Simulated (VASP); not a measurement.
# CdMo3 (Pm-3m) in VASP: single point with PBEsol

Aim: the single point of CdMo3 with PBEsol.

Everything below comes from runs of VASP 6.6.1. Logs are shortened: lines on timing, memory, paths and dates and some standing lists are left out, and cuts for length are marked.

### Step 1. The cell of the first run

The structure is cubic, space group Pm-3m (No. 221). Conventional cell: a = 4.235 Å, b = 4.235 Å, c = 4.235 Å, α = 90.00°, β = 90.00°, γ = 90.00°. Cd (site symmetry m-3m) is surrounded by 12 Mo at 2.99 Å. Around Mo (site symmetry 4/mmm) lie 4 Cd at 2.99 Å and 8 Mo at 2.99 Å.

The cell comes from a database or a generator and needn't be the stable form of this composition.

### Step 2. Single point, PBEsol (Ag replaced by Mo, lengths x 1.028, strained and moved within the space group)

Input file INCAR:

```
PREC = Accurate
ENCUT = 520
EDIFF = 1E-6
ISMEAR = 0
SIGMA = 0.1
LREAL = F
LASPH = T
NELM = 100
ALGO = Normal
ISIF = 2
LWAVE = F
LCHARG = F
GGA = PS
NBANDS = 35
```

Input file KPOINTS:

```
Automatic mesh
0
Gamma
  10 10 10
```

Input file POSCAR:

```
CdMo3
1.0
    4.2350053156      0.0000000000      0.0000000000
    0.0000000000      4.2350053156      0.0000000000
    0.0000000000      0.0000000000      4.2350053156
Cd Mo
1 3
Direct
    0.0000000000      0.0000000000      0.0000000000
    0.0000000000      0.5000000000      0.5000000000
    0.5000000000      0.0000000000      0.5000000000
    0.5000000000      0.5000000000      0.0000000000
```

Potentials or basis: VASP PAW PBE potentials, release 64 (Cd, Mo_sv).

On the command line:

```sh
> cat potpaw_PBE.64/Cd/POTCAR potpaw_PBE.64/Mo_sv/POTCAR > POTCAR
> mpirun -np 1 vasp_std > vasp.out
```

OUTCAR:

```text
PREC = Accurate
   ENCUT = 520
   EDIFF = 1E-6
   ISMEAR = 0
   LREAL = F
   LASPH = T
   NELM = 100
   ISIF = 2
   GGA = PS

 ion  position               nearest neighbor table
   1  0.000  0.000  0.000-   2 2.99   3 2.99   4 2.99   2 2.99   3 2.99   2 2.99   4 2.99   2 2.99
                             3 2.99   4 2.99   3 2.99   4 2.99
   2  0.000  0.500  0.500-   1 2.99   3 2.99   4 2.99   1 2.99   4 2.99   1 2.99   3 2.99   1 2.99
                             3 2.99   4 2.99   4 2.99   3 2.99
   3  0.500  0.000  0.500-   1 2.99   2 2.99   4 2.99   1 2.99   4 2.99   2 2.99   4 2.99   4 2.99
                             1 2.99   2 2.99   1 2.99   2 2.99
   4  0.500  0.500  0.000-   1 2.99   2 2.99   3 2.99   2 2.99   3 2.99   1 2.99   3 2.99   3 2.99
                             1 2.99   2 2.99   2 2.99   1 2.99

  LATTYP: Found a simple cubic cell.
 ALAT       =     4.2350053156

  Lattice vectors:

 A1 = (   4.2350053156,   0.0000000000,   0.0000000000)
 A2 = (   0.0000000000,   4.2350053156,   0.0000000000)
 A3 = (   0.0000000000,   0.0000000000,   4.2350053156)

Analysis of symmetry for initial positions (statically):
=====================================================================
 Subroutine PRICEL returns:
 Original cell was already a primitive cell.

 Routine SETGRP: Setting up the symmetry group for a
 simple cubic supercell.

 Subroutine GETGRP returns: Found 48 space group operations
 (whereof 48 operations were pure point group operations)
 out of a pool of 48 trial point group operations.

The static configuration has the point symmetry O_h .

Analysis of symmetry for dynamics (positions and initial velocities):
=====================================================================
 Subroutine PRICEL returns:
 Original cell was already a primitive cell.

 Routine SETGRP: Setting up the symmetry group for a
 simple cubic supercell.

 Subroutine GETGRP returns: Found 48 space group operations
 (whereof 48 operations were pure point group operations)
 out of a pool of 48 trial point group operations.

The dynamic configuration has the point symmetry O_h .

 Subroutine INISYM returns: Found 48 space group operations
 (whereof 48 operations are pure point group operations),
 and found     1 'primitive' translations

----------------------------------------------------------------------------------------

                                     Primitive cell

  volume of cell :      75.9560

  direct lattice vectors                    reciprocal lattice vectors
     4.235005316  0.000000000  0.000000000     0.236127212  0.000000000  0.000000000
     0.000000000  4.235005316  0.000000000     0.000000000  0.236127212  0.000000000
     0.000000000  0.000000000  4.235005316     0.000000000  0.000000000  0.236127212
[... 88 lines left out ...]
   EDIFF  = 0.1E-05   stopping-criterion for ELM
   LREAL  =      F    real-space projection
[... 7 lines left out ...]
   TEBEG  =    0.0;   TEEND  =   0.0 temperature during run
   PSTRESS=    0.0 pullay stress
   NELECT =      54.0000    total number of electrons
   NUPDOWN=      -1.0000    fix difference up-down
   EMIN   =  10.00;   EMAX   =-10.00  energy-range for DOS
   EFERMI =   0.00;   METHOD = LEGACY
   ISMEAR =     0;   SIGMA  =   0.10  broadening in eV -4-tet -1-fermi 0-gaus
   EFERMI_NEDOS =   21; number of points for ismear=-14 and -15
   IALGO  =     38    algorithm
   IMIX   =      4    mixing-type and parameters
     AMIX     =   0.40;   BMIX     =  1.00
     AMIX_MAG =   1.60;   BMIX_MAG =  1.00
  volume/ion in A,a.u.               =      18.99       128.14
  Fermi-wavevector in a.u.,A,eV,Ry     =   1.461119  2.761114 29.046635  2.134867
  Thomas-Fermi vector in A             =   2.577488
   LORBIT       =      0    0 simple, 1 ext, 2 COOP (PROOUT), +10 PAW based schemes
   GGA     = PS    functional components
   LHFCALC =     F    Hartree Fock is set to
   AEXX    =    0.0000 exact exchange contribution
   IVDW    =     0    specifies the selected vdW correction
   LEPSILON=     F    determine dielectric tensor
   LRPA    =     F    only Hartree local field effects (RPA)
 non-spin polarized calculation
 Gauss-broadening in eV      SIGMA  =   0.10
  energy-cutoff  :      520.00
  volume of cell :       75.96
 maximum number of plane-waves:      2103
 NGX is ok and might be reduce to    32
   NGX = 15   NGY = 15   NGZ = 15

 number of electron      54.0000024 magnetization

 Free energy of the ion-electron system (eV)
  ---------------------------------------------------
  ext. energy  EPLUGINS =         0.00000000
  ---------------------------------------------------
  free energy    TOTEN  =       -33.68943151 eV

  energy without entropy =      -33.67834876  energy(sigma->0) =      -33.68389014

 E-fermi :   7.8458     XC(G=0): -12.3241

 val. band max:        7.8285692181   @ k =   0.5000   0.5000   0.1000
 cond. band min:       7.8473396151   @ k =   0.3000   0.3000   0.0000
 fundamental gap:      0.0187703970
 Fermi energy:         7.8457782356

 k-point     1 :       0.0000    0.0000    0.0000
  band No.  band energies     occupation
      1     -53.1879      2.00000
      2     -53.0784      2.00000
      3     -53.0784      2.00000
      4     -27.4349      2.00000
      5     -27.4349      2.00000
      6     -27.4349      2.00000
[... 901 lines left out ...]
     34      10.8154      0.00000
     35      12.6742      0.00000

 [... further k-points ...]

------------------------ aborting loop because EDIFF is reached ----------------------------------------

  FORCE on cell =-STRESS in cart. coord.  units (eV):
  Direction    XX          YY          ZZ          XY          YZ          ZX
  --------------------------------------------------------------------------------------
  -------------------------------------------------------------------------------------
  Total      -12.4586518    -12.4586518    -12.4586518      0.0000000      0.0000000     -0.0000000
  in kB     -262.7966060   -262.7966060   -262.7966060      0.0000000      0.0000000     -0.0000000
  external PRESSURE =    -262.7966060 kB  Pullay stress =       0.0000000 kB

 VOLUME and BASIS-vectors are now :
 -----------------------------------------------------------------------------
  energy-cutoff  :      520.00
  volume of cell :       75.96
      direct lattice vectors                 reciprocal lattice vectors
     4.235005316  0.000000000  0.000000000     0.236127212  0.000000000  0.000000000
     0.000000000  4.235005316  0.000000000     0.000000000  0.236127212  0.000000000
     0.000000000  0.000000000  4.235005316     0.000000000  0.000000000  0.236127212

 POSITION                                       TOTAL-FORCE (eV/Angst)
 -----------------------------------------------------------------------------------
      0.00000      0.00000      0.00000         0.000000      0.000000      0.000000
      0.00000      2.11750      2.11750         0.000000      0.000000      0.000000
      2.11750      0.00000      2.11750         0.000000      0.000000      0.000000
      2.11750      2.11750      0.00000         0.000000      0.000000      0.000000
 -----------------------------------------------------------------------------------
    total drift:                                0.000000     -0.000000     -0.000000

  FREE ENERGIE OF THE ION-ELECTRON SYSTEM (eV)
  ---------------------------------------------------
  free  energy   TOTEN  =       -33.6894315142 eV

  energy  without entropy=      -33.6783487595  energy(sigma->0) =      -33.68389014
```

OSZICAR:

```text
N       E                     dE             d eps       ncg     rms          rms(c)
DAV:   1     0.611505092161E+03    0.61151E+03   -0.33248E+04  4016   0.159E+03
DAV:   2    -0.150535800662E+02   -0.62656E+03   -0.61368E+03  4271   0.493E+02
DAV:   3    -0.360221082240E+02   -0.20969E+02   -0.20209E+02  4753   0.909E+01
DAV:   4    -0.363844104004E+02   -0.36230E+00   -0.35648E+00  4448   0.953E+00
DAV:   5    -0.363879171169E+02   -0.35067E-02   -0.35049E-02  4427   0.956E-01    0.169E+01
DAV:   6    -0.339218676217E+02    0.24660E+01   -0.69828E+00  4176   0.166E+01    0.493E+00
DAV:   7    -0.337178187093E+02    0.20405E+00   -0.66115E-01  4647   0.431E+00    0.275E+00
DAV:   8    -0.336897564993E+02    0.28062E-01   -0.42172E-02  4341   0.143E+00    0.319E-01
DAV:   9    -0.336894133608E+02    0.34314E-03   -0.22123E-03  4470   0.329E-01    0.168E-01
DAV:  10    -0.336894144753E+02   -0.11145E-05   -0.97520E-05  4490   0.527E-02    0.800E-02
DAV:  11    -0.336894301183E+02   -0.15643E-04   -0.38124E-05  4607   0.344E-02    0.138E-02
DAV:  12    -0.336894316737E+02   -0.15554E-05   -0.33404E-06  3589   0.129E-02    0.454E-03
DAV:  13    -0.336894315142E+02    0.15949E-06   -0.15306E-07  2272   0.333E-03
   1 F= -.33689432E+02 E0= -.33683890E+02  d E =-.110828E-01
```

Run time: 100 s. Hardware: 1 thread of AMD EPYC 7R43 (Zen 3), shared host; peak memory 0.21 GiB.

What came out:

| Quantity | Value |
| --- | --- |
| Free energy | -33.6894 eV |
| Pressure | -26.3 GPa |
| Band gap on the k mesh | none (metal or under the smearing width) |

Caveat: so large a pressure means that the cell lies far from this level's equilibrium, or that cutoff or potentials fall short; the potentials were made for another functional, which shifts forces and pressure.
